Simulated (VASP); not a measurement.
## In2Bi with r2SCAN: from relaxation to properties

How well does r2SCAN reproduce what experiment finds for In2Bi? The cell is relaxed first, and properties follow on it. The steps: first try, full relaxation (r2SCAN), second relaxation, single point with fields (r2SCAN), band structure (r2SCAN), density of states (r2SCAN), volume scan with r2SCAN, fit for r2SCAN and zone-centre phonons (r2SCAN). The start is a cell from a database of measured crystal structures.

Main program and level: VASP 6.6.1; r2SCAN; plane waves and PAW (In_d, Bi_d).

**Measured values to reproduce.**

“Magnetization signature of topological surface states in a non-symmorphic superconductor” (2021, arxiv:2105.11850) reports for In2Bi, hexagonal, by single-crystal X-ray diffraction, Mo K-alpha (spherical stoichiometric single crystal, 0.3 mm diameter, 150 K): lattice constant a (a of primitive hexagonal cell) 5.4728 ± 0.0008 Å [measured at 150 K; strong X-ray absorption in a crystal too large for full data collection]; lattice constant c (c of primitive hexagonal cell) 6.5333 ± 0.0012 Å [measured at 150 K; strong X-ray absorption in a crystal too large for full data collection].

Report form: the programs' logs are mostly left out.

## (1) The structure

The structure is hexagonal, space group P6_3/mmc (No. 194). The conventional cell has a = 5.476 Å, b = 5.476 Å, c = 6.540 Å, α = 90.00°, β = 90.00°, γ = 120.00°. In has 8 In at 3.27 to 3.56 Å and 6 Bi at 3.56 Å nearest. In has 5 Bi at 3.16 to 3.27 Å and 6 In at 3.56 Å nearest. Bi has 11 In at 3.16 to 3.56 Å nearest. Farther neighbours are not listed.

As a file:

```cif
data_structure
_symmetry_space_group_name_H-M 'P6_3/mmc'
_symmetry_Int_Tables_number 194
_cell_length_a 5.4760
_cell_length_b 5.4760
_cell_length_c 6.5400
_cell_angle_alpha 90.000
_cell_angle_beta 90.000
_cell_angle_gamma 120.000
_cell_volume 169.84
loop_
_atom_site_label
_atom_site_type_symbol
_atom_site_symmetry_multiplicity
_atom_site_Wyckoff_symbol
_atom_site_fract_x
_atom_site_fract_y
_atom_site_fract_z
_atom_site_occupancy
In1 In 2 a 0.00000 0.00000 0.00000 1
In2 In 2 d 0.33333 0.66667 0.75000 1
Bi1 Bi 2 c 0.33333 0.66667 0.25000 1
```

## (2) First try

This run is made with a changed input; what comes of it follows.

The input, INCAR:

```
SYSTEM = In2Bi
PREC = Accurate
ENCUT = 400
EDIFF = 1E-06
NELM = 98
ISMEAR = -5
SIGMA = 0.2
LREAL = .FALSE.
ALGO = Normal
METAGGA = R2SCAN
LASPH = .TRUE.
NBANDS = 50
LORBIT = 11
LWAVE = .FALSE.
LCHARG = .FALSE.
KPAR = 4
IBRION = 2
NSW = 30
ISIF = 3
EDIFFG = -0.01
```

The input, POSCAR:

```
In2Bi
1.0
    5.4760000000      0.0000000000      0.0000000000
   -2.7380000000      4.7423551111      0.0000000000
    0.0000000000      0.0000000000      6.5400000000
In Bi
4 2
Direct
    0.0000000000      0.0000000000      0.0000000000
    0.0000000000      0.0000000000      0.5000000000
    0.3333333333      0.6666666667      0.7500000000
    0.6666666667      0.3333333333      0.2500000000
    0.3333333333      0.6666666667      0.2500000000
    0.6666666667      0.3333333333      0.7500000000
```

The input, KPOINTS:

```
Automatic mesh
0
Gamma
2 1 1
0 0 0
```

Potentials, in the order of the species: In_d and Bi_d (PBE family, release 64).

On the command line:

```bash
$ mpirun -np 4 vasp_std
```

It took 4.8 s on 4 MPI ranks of Intel Xeon Platinum 8488C (Sapphire Rapids), shared host.

VASP stopped before it finished a first electronic cycle.

VASP's message: “IBZKPT: tetrahedron method fails for NKPT<4. NKPT = 2”. No number of this run is used.

The fault in the input: tetrahedra on too few k points (ISMEAR = -5 and k-mesh = [2, 1, 1]). Use more k-points.

## (3) Full relaxation (r2SCAN)

The start need not lie at this functional's minimum. ISIF = 3 frees volume, shape and positions, and EDIFFG sets the threshold on forces and stress at which the search stops.

Edit INCAR of step 2 so:

```diff
@@ -4,4 +4,4 @@
 EDIFF = 1E-06
-NELM = 98
-ISMEAR = -5
+NELM = 100
+ISMEAR = 1
 SIGMA = 0.2
@@ -17,3 +17,3 @@
 IBRION = 2
-NSW = 30
+NSW = 60
 ISIF = 3
```

POSCAR is that of step 2.

The input, KPOINTS:

```
Automatic mesh
0
Gamma
5 5 4
0 0 0
```

On the command line:

```bash
$ mpirun -np 4 vasp_std
```

Run time: 3.7 min. Hardware: 4 MPI ranks; peak memory 1.2 GiB; 14 min of CPU time.

The k-mesh is coarse for a metal. The PAW data sets were made with PBE, which is usual practice but a small mismatch for other functionals. The run keeps the 24 symmetry operations of its start, so it cannot find a distortion of lower symmetry.

The steps of the relaxation:

| step | energy less that of the first step (eV) | largest force (eV/Å) | pressure (GPa) | volume (Å³) |
| --- | --- | --- | --- | --- |
| 1 | 0.0000 | 0.0000 | 0.87 | 169.84 |
| 2 | -0.0742 | 0.0000 | -0.10 | 173.56 |
| 3 | -0.0793 | 0.0000 | -0.35 | 174.81 |
| 4 | -0.0811 | 0.0000 | 0.08 | 173.21 |
| 5 | -0.0812 | 0.0000 | -0.01 | 173.53 |

| conventional cell, symmetrised | before | after | change |
| --- | --- | --- | --- |
| a (Å) | 5.476 | 5.426 | -0.9 % |
| b (Å) | 5.476 | 5.426 | -0.9 % |
| c (Å) | 6.540 | 6.806 | +4.1 % |
| volume (Å³/atom) | 28.31 | 28.92 | +2.2 % |

The relaxed structure:

```
In Bi
1.0
     5.42594    0.00000    0.00000
    -2.71297    4.69900    0.00000
     0.00000    0.00000    6.80606
In Bi
4 2
Cartesian
  0.0000 0.0000 0.0000
  0.0000 0.0000 3.4030
  0.0000 3.1327 5.1045
  2.7130 1.5663 1.7015
  0.0000 3.1327 1.7015
  2.7130 1.5663 5.1045
```

This step gave:

| Property | Result |
| --- | --- |
| electrons | 82 |
| bands | 50 |
| irreducible k-points | 15 |
| symmetry operations | 24 |
| free energy (TOTEN) | -207.1730 eV |
| energy at zero smearing | -207.1745 eV |
| Fermi energy | 7.226 eV |
| pressure | -0.005132 GPa |
| metallic | yes |
| SCF cycles over all ionic steps | 47 |

It ends with forces that vanish by symmetry and a pressure of -0.01 GPa. The volume lies +2.2 % from that of the database's start.

## (4) Second relaxation

A relaxation keeps the plane waves of the cell it began with, so it is repeated from the new cell, on a basis made for it.

INCAR is that of step 3.

Edit POSCAR of step 3 so:

```diff
@@ -2,5 +2,5 @@
 1.0
-    5.4760000000      0.0000000000      0.0000000000
-   -2.7380000000      4.7423551111      0.0000000000
-    0.0000000000      0.0000000000      6.5400000000
+    5.4259429422      0.0000000000      0.0000000000
+   -2.7129714711      4.6990044274      0.0000000000
+    0.0000000000      0.0000000000      6.8060558149
 In Bi
```

KPOINTS is that of step 3.

On the command line:

```bash
$ mpirun -np 4 vasp_std
```

It took 3.8 min on 4 MPI ranks; peak memory 1.1 GiB; 12 min of CPU time.

Little changed from the start: no atom moved by 0.005 Å and no cell edge by 0.1 %.

This step gave:

```
free energy (TOTEN)             : -207.1778 eV
energy at zero smearing         : -207.1793 eV
Fermi energy                    : 7.228 eV
pressure                        : 0.04037 GPa
SCF cycles over all ionic steps : 45
```

It ends with forces that vanish by symmetry and a pressure of 0.04 GPa. The volume moved by under 0.01 %, so the volume is settled.

## (5) Single point with fields (r2SCAN)

The relaxed cell gets a fresh self-consistent run, on a basis set for its own volume, to fix the density and to check the remaining stress.

Edit INCAR of step 4 so:

```diff
@@ -14,7 +14,5 @@
 LWAVE = .FALSE.
-LCHARG = .FALSE.
-KPAR = 4
-IBRION = 2
-NSW = 60
-ISIF = 3
-EDIFFG = -0.01
+LCHARG = .TRUE.
+ISIF = 2
+LELF = .TRUE.
+LVHAR = .TRUE.
```

Edit POSCAR of step 4 so:

```diff
@@ -2,5 +2,5 @@
 1.0
-    5.4259429422      0.0000000000      0.0000000000
-   -2.7129714711      4.6990044274      0.0000000000
-    0.0000000000      0.0000000000      6.8060558149
+    5.4238248116      0.0000000000      0.0000000000
+   -2.7119124058      4.6971700725      0.0000000000
+    0.0000000000      0.0000000000      6.8106997384
 In Bi
```

KPOINTS is that of step 4.

On the command line:

```bash
$ mpirun -np 4 vasp_std
```

Wall time 68 s (4 MPI ranks); peak memory 0.7 GiB.

This step gave:

| Quantity | Value |
| --- | --- |
| SCF cycles | 14 |
| bands | 52 |
| pressure | -0.01041 GPa |

Valence electrons inside each PAW sphere by angular momentum. Sphere charges, by row:

| atom | s (e) | p (e) | d (e) | tot (e) |
| --- | --- | --- | --- | --- |
| In1 | 1.066 | 0.388 | 9.846 | 11.3 |
| In2 | 1.066 | 0.388 | 9.846 | 11.3 |
| In3 | 0.991 | 0.51 | 9.851 | 11.35 |
| In4 | 0.991 | 0.51 | 9.851 | 11.35 |
| Bi5 | 1.48 | 1.409 | 9.899 | 12.79 |
| Bi6 | 1.48 | 1.409 | 9.899 | 12.79 |

Electrostatic potential energy in the ac plane at fractional y = 0.333, with atoms of In and Bi within 0.2 Å of it. With pseudopotentials it is smooth inside the atoms' cores, unlike the true potential.

Ten even steps from '0' (-89 eV) to '9' (2 eV), each cell a mean:
```
999999999999999
999999999878999
999999996324799
999999973001599
999999972000489
999999984102699
999999998657899
999999999999999
999999999999999
999999999999999
999999999888999
999999997435899
999999984002699
999999983001599
999999985213799
999999998667999
999999999999999
999999999999999
```
Columns run along a (5.4 Å; values clipped at the 3rd and 97th percentile), rows up along c (6.8 Å). Atoms in or near the plane, at fractional coordinates: In at (0.67, 0.25), Bi at (0.67, 0.75).

Valence density in the ac plane at fractional y = 0.333, with atoms of In and Bi within 0.2 Å of it. It is the smooth field of the valence electrons, not physical close to the nuclei.

Values in units of 1e0 e/Å³, 18 rows by 15 columns, each cell a mean:
```
0.1 0.1 0.1 0.1 0.1 0.1 0.1 0.1 0.2 0.2 0.2 0.2 0.1 0.1 0.1
0.1 0.1 0.1 0.1 0.1 0.1 0.1 0.2 0.4 0.6 0.6 0.5 0.3 0.1 0.1
0.1 0.1 0.1 0.1 0.1 0.1 0.2 0.4 1.1 2.4 2.8 1.7 0.7 0.2 0.1
0.1 0.1 0.1 0.1 0.1 0.1 0.2 0.6 2.6 6.2 7.4 4.4 1.4 0.4 0.2
0.1 0.1 0.1 0.1 0.1 0.1 0.2 0.7 3.1 7.5 8.9 5.3 1.6 0.4 0.2
0.1 0.1 0.1 0.1 0.1 0.1 0.2 0.5 1.7 4.1 4.9 2.9 1.0 0.3 0.1
0.1 0.1 0.1 0.1 0.1 0.1 0.1 0.3 0.6 1.2 1.4 0.9 0.4 0.2 0.1
0.1 0.1 0.1 0.1 0.1 0.1 0.1 0.1 0.2 0.3 0.4 0.3 0.2 0.1 0.1
0.1 0.1 0.1 0.1 0.1 0.1 0.1 0.1 0.1 0.2 0.2 0.1 0.1 0.1 0.1
0.1 0.1 0.1 0.1 0.1 0.1 0.1 0.1 0.1 0.2 0.2 0.1 0.1 0.1 0.1
0.1 0.1 0.1 0.1 0.1 0.1 0.1 0.1 0.2 0.4 0.5 0.3 0.2 0.1 0.1
0.1 0.1 0.1 0.1 0.1 0.1 0.1 0.3 0.8 2.2 2.6 1.5 0.5 0.2 0.1
0.1 0.1 0.1 0.1 0.1 0.1 0.2 0.4 2.3 6.5 8.0 4.4 1.1 0.3 0.1
0.1 0.1 0.1 0.1 0.1 0.1 0.2 0.5 2.9 8.2 9.9 5.5 1.4 0.3 0.1
0.1 0.1 0.1 0.1 0.1 0.1 0.1 0.3 1.5 4.2 5.1 2.8 0.7 0.2 0.1
0.1 0.1 0.1 0.1 0.1 0.1 0.1 0.2 0.4 0.9 1.0 0.6 0.3 0.1 0.1
0.1 0.1 0.1 0.1 0.1 0.1 0.1 0.1 0.2 0.2 0.2 0.2 0.1 0.1 0.1
0.1 0.1 0.1 0.1 0.1 0.1 0.1 0.1 0.1 0.1 0.1 0.1 0.1 0.1 0.1
```
Columns run along a (5.4 Å), rows up along c (6.8 Å). Atoms in or near the plane, at fractional coordinates: In at (0.67, 0.25), Bi at (0.67, 0.75).

ELF in the ac plane at fractional y = 0.333, with atoms of In and Bi within 0.2 Å of it. It is the smooth field of the valence electrons, not physical close to the nuclei.

Values, 18 rows by 15 columns, each cell a mean:
```
0.15 0.19 0.21 0.20 0.17 0.13 0.16 0.29 0.43 0.48 0.48 0.46 0.37 0.22 0.14
0.17 0.17 0.18 0.18 0.17 0.18 0.28 0.41 0.48 0.53 0.54 0.51 0.45 0.36 0.22
0.22 0.20 0.20 0.20 0.20 0.25 0.37 0.45 0.54 0.47 0.44 0.52 0.51 0.41 0.32
0.27 0.24 0.23 0.23 0.25 0.31 0.40 0.50 0.45 0.26 0.27 0.32 0.52 0.44 0.37
0.28 0.24 0.24 0.24 0.26 0.32 0.41 0.51 0.41 0.28 0.38 0.28 0.51 0.45 0.38
0.24 0.22 0.21 0.21 0.23 0.28 0.39 0.48 0.51 0.35 0.30 0.42 0.53 0.43 0.35
0.19 0.18 0.18 0.18 0.18 0.21 0.33 0.43 0.51 0.54 0.54 0.54 0.47 0.39 0.27
0.15 0.18 0.20 0.19 0.16 0.15 0.21 0.36 0.46 0.49 0.50 0.48 0.42 0.29 0.17
0.15 0.19 0.21 0.21 0.17 0.12 0.13 0.22 0.34 0.41 0.42 0.39 0.29 0.17 0.12
0.15 0.20 0.22 0.21 0.17 0.13 0.12 0.18 0.26 0.28 0.29 0.27 0.23 0.15 0.12
0.17 0.21 0.22 0.22 0.19 0.17 0.19 0.24 0.26 0.29 0.30 0.28 0.25 0.22 0.17
0.23 0.25 0.26 0.26 0.24 0.24 0.26 0.27 0.31 0.24 0.21 0.28 0.30 0.26 0.25
0.28 0.29 0.30 0.30 0.29 0.29 0.29 0.32 0.23 0.06 0.05 0.12 0.30 0.29 0.30
0.29 0.30 0.31 0.31 0.30 0.30 0.30 0.32 0.19 0.05 0.09 0.08 0.29 0.29 0.31
0.26 0.27 0.28 0.28 0.27 0.27 0.28 0.30 0.28 0.13 0.09 0.19 0.32 0.28 0.28
0.20 0.22 0.24 0.23 0.21 0.20 0.23 0.25 0.30 0.31 0.31 0.32 0.28 0.25 0.21
0.16 0.20 0.22 0.21 0.18 0.14 0.15 0.21 0.25 0.26 0.26 0.25 0.24 0.18 0.14
0.15 0.20 0.22 0.21 0.17 0.12 0.11 0.18 0.28 0.33 0.35 0.31 0.23 0.14 0.11
```
Columns run along a (5.4 Å), rows up along c (6.8 Å). Atoms in or near the plane, at fractional coordinates: In at (0.67, 0.25), Bi at (0.67, 0.75).

In this run the pressure is -0.01 GPa, small enough to go on.

## (6) Band structure (r2SCAN)

Levels along the symmetry lines show where the bands peak and cross; KPOINTS_OPT computes them in the converged potential.

The input, INCAR:

```
SYSTEM = In2Bi
PREC = Accurate
ENCUT = 400
EDIFF = 1E-06
NELM = 100
ISMEAR = 1
SIGMA = 0.2
LREAL = .FALSE.
ALGO = Normal
METAGGA = R2SCAN
LASPH = .TRUE.
NBANDS = 60
LORBIT = 11
LWAVE = .FALSE.
LCHARG = .FALSE.
KPAR = 4
```

POSCAR is that of step 5.

KPOINTS is that of step 5.

The input, KPOINTS_OPT:

```
Line mode
16
Line-mode
Reciprocal
  0.00000000   0.00000000   0.00000000 GAMMA
  0.50000000   0.00000000   0.00000000 M

  0.50000000   0.00000000   0.00000000 M
  0.33333333   0.33333333   0.00000000 K

  0.33333333   0.33333333   0.00000000 K
  0.00000000   0.00000000   0.00000000 GAMMA

  0.00000000   0.00000000   0.00000000 GAMMA
  0.00000000   0.00000000   0.50000000 A

  0.00000000   0.00000000   0.50000000 A
  0.50000000   0.00000000   0.50000000 L

  0.50000000   0.00000000   0.50000000 L
  0.33333333   0.33333333   0.50000000 H

  0.33333333   0.33333333   0.50000000 H
  0.00000000   0.00000000   0.50000000 A

  0.50000000   0.00000000   0.50000000 L
  0.50000000   0.00000000   0.00000000 M

  0.33333333   0.33333333   0.00000000 K
  0.33333333   0.33333333   0.50000000 H
```

On the command line:

```bash
$ mpirun -np 4 vasp_std
```

Elapsed: 7.7 min, on 4 MPI ranks; peak memory 1.4 GiB; 27 min of CPU time.

Spin-orbit coupling is off here; with elements this heavy it splits and shifts levels by tenths of an eV or more.

This step gave:

```yaml
bands: 60
pressure: -0.01146 GPa
```

Electronic bands along the path, in eV, zero at the Fermi level; # counts the bands kept:

| point | #6 | #7 | #8 | #9 | #10 | #11 | #12 | #13 |
| --- | --- | --- | --- | --- | --- | --- | --- | --- |
| Γ | -1.86 | -1.81 | -1.81 | -0.50 | -0.28 | -0.28 | 0.02 | 0.47 |
| 0.47 of the way | -1.60 | -1.58 | -1.46 | -0.85 | -0.74 | 0.63 | 0.76 | 1.81 |
| M | -3.72 | -1.84 | -1.75 | -1.23 | 1.48 | 1.81 | 2.46 | 3.59 |
| 0.47 of the way | -3.13 | -2.57 | -1.92 | -0.02 | 1.05 | 1.48 | 2.31 | 3.21 |
| K | -3.08 | -3.08 | -0.49 | 0.03 | 0.03 | 2.06 | 2.47 | 2.47 |
| 0.47 of the way | -2.05 | -1.91 | -1.64 | -1.62 | 0.40 | 0.43 | 2.25 | 2.29 |
| Γ | -1.86 | -1.81 | -1.81 | -0.50 | -0.28 | -0.28 | 0.02 | 0.47 |
| 0.47 of the way | -2.31 | -1.76 | -1.76 | -1.08 | -0.41 | -0.41 | 0.34 | 0.95 |
| A | -1.94 | -1.94 | -1.94 | -1.08 | -1.08 | -0.15 | -0.15 | -0.15 |
| 0.53 of the way | -2.83 | -1.53 | -1.53 | 0.19 | 0.19 | 1.61 | 1.61 | 2.02 |
| L | -3.24 | -0.69 | -0.69 | 0.51 | 0.51 | 2.39 | 2.39 | 3.15 |
| 0.53 of the way | -1.85 | -0.59 | -0.59 | 0.66 | 0.66 | 1.08 | 1.08 | 2.35 |
| H | -0.57 | -0.42 | -0.42 | -0.08 | -0.08 | 0.94 | 0.94 | 1.85 |
| 0.47 of the way | -2.04 | -1.33 | -1.33 | -0.35 | -0.35 | 1.81 | 1.81 | 2.69 |
| A | -1.94 | -1.94 | -1.94 | -1.08 | -1.08 | -0.15 | -0.15 | -0.15 |
| jump to L | -3.24 | -0.69 | -0.69 | 0.51 | 0.51 | 2.39 | 2.39 | 3.15 |
| 0.47 of the way | -2.39 | -2.38 | -1.81 | 0.46 | 1.64 | 2.14 | 2.32 | 2.84 |
| M | -3.72 | -1.84 | -1.75 | -1.23 | 1.48 | 1.81 | 2.46 | 3.59 |
| jump to K | -3.08 | -3.08 | -0.49 | 0.03 | 0.03 | 2.06 | 2.47 | 2.47 |
| 0.47 of the way | -2.22 | -2.00 | -0.43 | 0.26 | 0.26 | 1.51 | 1.51 | 1.93 |
| H | -0.57 | -0.42 | -0.42 | -0.08 | -0.08 | 0.94 | 0.94 | 1.85 |

Of the projections kept (In, Bi), the largest for each band there; the rest of the weight can lie on other orbitals:

| point | #6 | #7 | #8 | #9 | #10 | #11 | #12 | #13 |
| --- | --- | --- | --- | --- | --- | --- | --- | --- |
| Γ | In 0.92 | Bi 0.65 | Bi 0.65 | Bi 0.83 | In 0.71 | In 0.71 | In 0.75 | In 0.96 |
| M | Bi 0.57 | In 0.78 | Bi 0.69 | Bi 0.52 | In 0.90 | Bi 0.51 | In 0.70 | Bi 0.56 |
| K | Bi 0.59 | Bi 0.59 | In 0.56 | In 0.74 | In 0.74 | In 0.55 | Bi 0.58 | Bi 0.58 |
| Γ | In 0.92 | Bi 0.65 | Bi 0.65 | Bi 0.83 | In 0.71 | In 0.71 | In 0.75 | In 0.96 |
| A | Bi 0.74 | Bi 0.74 | Bi 0.74 | In 0.51 | In 0.51 | In 0.92 | In 0.92 | In 0.92 |
| L | Bi 0.56 | Bi 0.65 | Bi 0.65 | In 0.82 | In 0.82 | In 0.58 | In 0.58 | In 0.55 |

There is no gap at this level.

## (7) Density of states (r2SCAN)

Here the states are counted by energy and projected on the atoms. The mesh is finer than in the run before.

Edit INCAR of step 6 so:

```diff
@@ -5,3 +5,3 @@
 NELM = 100
-ISMEAR = 1
+ISMEAR = -5
 SIGMA = 0.2
@@ -16 +16,2 @@
 KPAR = 4
+NEDOS = 2001
```

POSCAR is that of step 6.

The input, KPOINTS:

```
Automatic mesh
0
Gamma
7 7 5
0 0 0
```

On the command line:

```bash
$ mpirun -np 4 vasp_std
```

Run time: 99 s. Hardware: 4 MPI ranks; peak memory 1.3 GiB; 6.5 min of CPU time.

With tetrahedra the forces and stress of a metal are not exact derivatives of the energy.

Numbers from this step:

| Property | Result |
| --- | --- |
| SCF cycles | 17 |
| irreducible k-points | 24 |
| free energy (TOTEN) | -207.0881 eV |
| Fermi energy | 7.160 eV |
| pressure | 0.4575 GPa |
| DOS at the Fermi level | 3.843 states/eV/cell |

The density of states has structure finer than the step of the table below, so its rows give means over 0.5 eV, whole bins alone (the curve runs from -12.0 to 4.87 eV). Peaks (eV: height): total -11.01: 6.49, -2.03: 4.79, 1.18: 4.82, 3.11: 5.50; In p 1.18: 1.07, 1.74: 1.01, 3.11: 1.40, 4.15: 1.09; Bi p -2.03: 0.962, -1.63: 1.06, -0.74: 1.16, 3.11: 0.821; In s -7.08: 1.21, -6.60: 1.11, -5.88: 1.14, -4.19: 1.12; In d -11.01: 0.203, 1.74: 0.0911, 3.19: 0.149, 4.15: 0.127.

States under -12.0 eV and over 4.9 eV are left out. Density of states against energy, zero at the Fermi level; means over each step; values in states/eV/cell:

| energy (eV) | total | In p | Bi p | In s | In d | Bi s |
| --- | --- | --- | --- | --- | --- | --- |
| -11.5 | 3.10 | 0.0490 | 0.00422 | 0.122 | 0.0527 | 1.89 |
| -11.0 | 3.82 | 0.0588 | 0.00270 | 0.0450 | 0.113 | 2.54 |
| -10.5 | 0 | 0 | 0 | 0 | 0 | 0 |
| -10.0 | 0 | 0 | 0 | 0 | 0 | 0 |
| -9.5 | 0 | 0 | 0 | 0 | 0 | 0 |
| -9.0 | 0 | 0 | 0 | 0 | 0 | 0 |
| -8.5 | 0 | 0 | 0 | 0 | 0 | 0 |
| -8.0 | 0 | 0 | 0 | 0 | 0 | 0 |
| -7.5 | 0 | 0 | 0 | 0 | 0 | 0 |
| -7.0 | 2.17 | 0.0561 | 0.166 | 0.806 | 0.0179 | 0.0715 |
| -6.5 | 2.50 | 0.0661 | 0.207 | 0.906 | 0.0205 | 0.133 |
| -6.0 | 2.87 | 0.0852 | 0.230 | 1.04 | 0.0212 | 0.204 |
| -5.5 | 1.62 | 0.0673 | 0.125 | 0.588 | 0.0112 | 0.0918 |
| -5.0 | 1.71 | 0.0971 | 0.133 | 0.631 | 0.0130 | 0.0302 |
| -4.5 | 2.26 | 0.131 | 0.156 | 0.869 | 0.0186 | 0.0416 |
| -4.0 | 2.00 | 0.122 | 0.136 | 0.788 | 0.0170 | 0.0341 |
| -3.5 | 1.36 | 0.182 | 0.205 | 0.241 | 0.00964 | 0.0129 |
| -3.0 | 2.37 | 0.364 | 0.439 | 0.231 | 0.0240 | 0.0230 |
| -2.5 | 3.22 | 0.465 | 0.625 | 0.351 | 0.0410 | 0.0312 |
| -2.0 | 3.51 | 0.475 | 0.721 | 0.440 | 0.0533 | 0.0359 |
| -1.5 | 3.43 | 0.411 | 0.839 | 0.361 | 0.0636 | 0.0251 |
| -1.0 | 3.19 | 0.350 | 0.862 | 0.331 | 0.0582 | 0.0279 |
| -0.5 | 2.54 | 0.358 | 0.578 | 0.266 | 0.0419 | 0.0450 |
| 0.0 | 2.75 | 0.498 | 0.463 | 0.296 | 0.0449 | 0.0662 |
| 0.5 | 2.31 | 0.456 | 0.345 | 0.264 | 0.0389 | 0.0480 |
| 1.0 | 2.97 | 0.662 | 0.415 | 0.264 | 0.0559 | 0.0460 |
| 1.5 | 3.61 | 0.908 | 0.436 | 0.203 | 0.0792 | 0.0583 |
| 2.0 | 3.17 | 0.832 | 0.356 | 0.150 | 0.0758 | 0.0382 |
| 2.5 | 3.44 | 0.891 | 0.456 | 0.159 | 0.0829 | 0.0311 |
| 3.0 | 4.25 | 1.10 | 0.595 | 0.212 | 0.115 | 0.0349 |
| 3.5 | 3.43 | 0.913 | 0.477 | 0.142 | 0.102 | 0.0365 |
| 4.0 | 3.58 | 0.968 | 0.475 | 0.126 | 0.112 | 0.0325 |
| 4.5 | 3.03 | 0.883 | 0.392 | 0.102 | 0.0982 | 0.0235 |

The finer mesh and the other smearing move the Fermi level by -0.07 eV from the 5×5×4 run, one measure of the sampling error in the zero of the bands above. Of the states within 0.3 eV of the Fermi level, the largest shares in the PAW spheres are In p 18 %, Bi p 17 % and In s 11 %. The rest lies in smaller channels or between the spheres.

## (8) Volume scan with r2SCAN

An equation of state needs energies on both sides of the minimum, all on one mesh and cutoff.

The input, INCAR:

```
SYSTEM = In2Bi
PREC = Accurate
ENCUT = 400
EDIFF = 1E-06
NELM = 100
ISMEAR = 1
SIGMA = 0.2
LREAL = .FALSE.
ALGO = Normal
METAGGA = R2SCAN
LASPH = .TRUE.
NBANDS = 50
LORBIT = 11
LWAVE = .FALSE.
LCHARG = .FALSE.
KPAR = 4
ISIF = 2
```

Edit POSCAR of step 7 so:

```diff
@@ -2,5 +2,5 @@
 1.0
-    5.4238248116      0.0000000000      0.0000000000
-   -2.7119124058      4.6971700725      0.0000000000
-    0.0000000000      0.0000000000      6.8106997384
+    5.3131034416      0.0000000000      0.0000000000
+   -2.6565517208      4.6012825533      0.0000000000
+    0.0000000000      0.0000000000      6.6716668544
 In Bi
```

The input, KPOINTS:

```
Automatic mesh
0
Gamma
5 5 4
0 0 0
```

On the command line:

```bash
$ mpirun -np 4 vasp_std
```

Elapsed: 65 s, on 4 MPI ranks; peak memory 1.1 GiB.

The scan keeps the cell's shape and the fractional positions fixed.

This step gave:

```
bands                   : 50
irreducible k-points    : 15
free energy (TOTEN)     : -207.0731 eV
energy at zero smearing : -207.0739 eV
Fermi energy            : 7.978 eV
pressure                : 3.189 GPa
```

The pressure here is 3.19 GPa.

[end of part 1 of 2]

[Lines on the potential files, build, host, timing and source positions are cut from VASP's logs without a mark.]

[Logs are printed without paths, hosts, clocks, repeated set-up lines and the standing remarks that a program may print on its own settings, such as how far it seeks lower states.]

[Hosts, paths, dates, database ids (printed as entryN), source tags and the programs' standing remarks are cut or masked in the printed files.]

[A measured line is paired with the nearest computed mode of its activity, which favours agreement.]

[In band tables of VASP the shares of atoms and orbitals are scaled to a sum of 1 inside the atoms' spheres.]
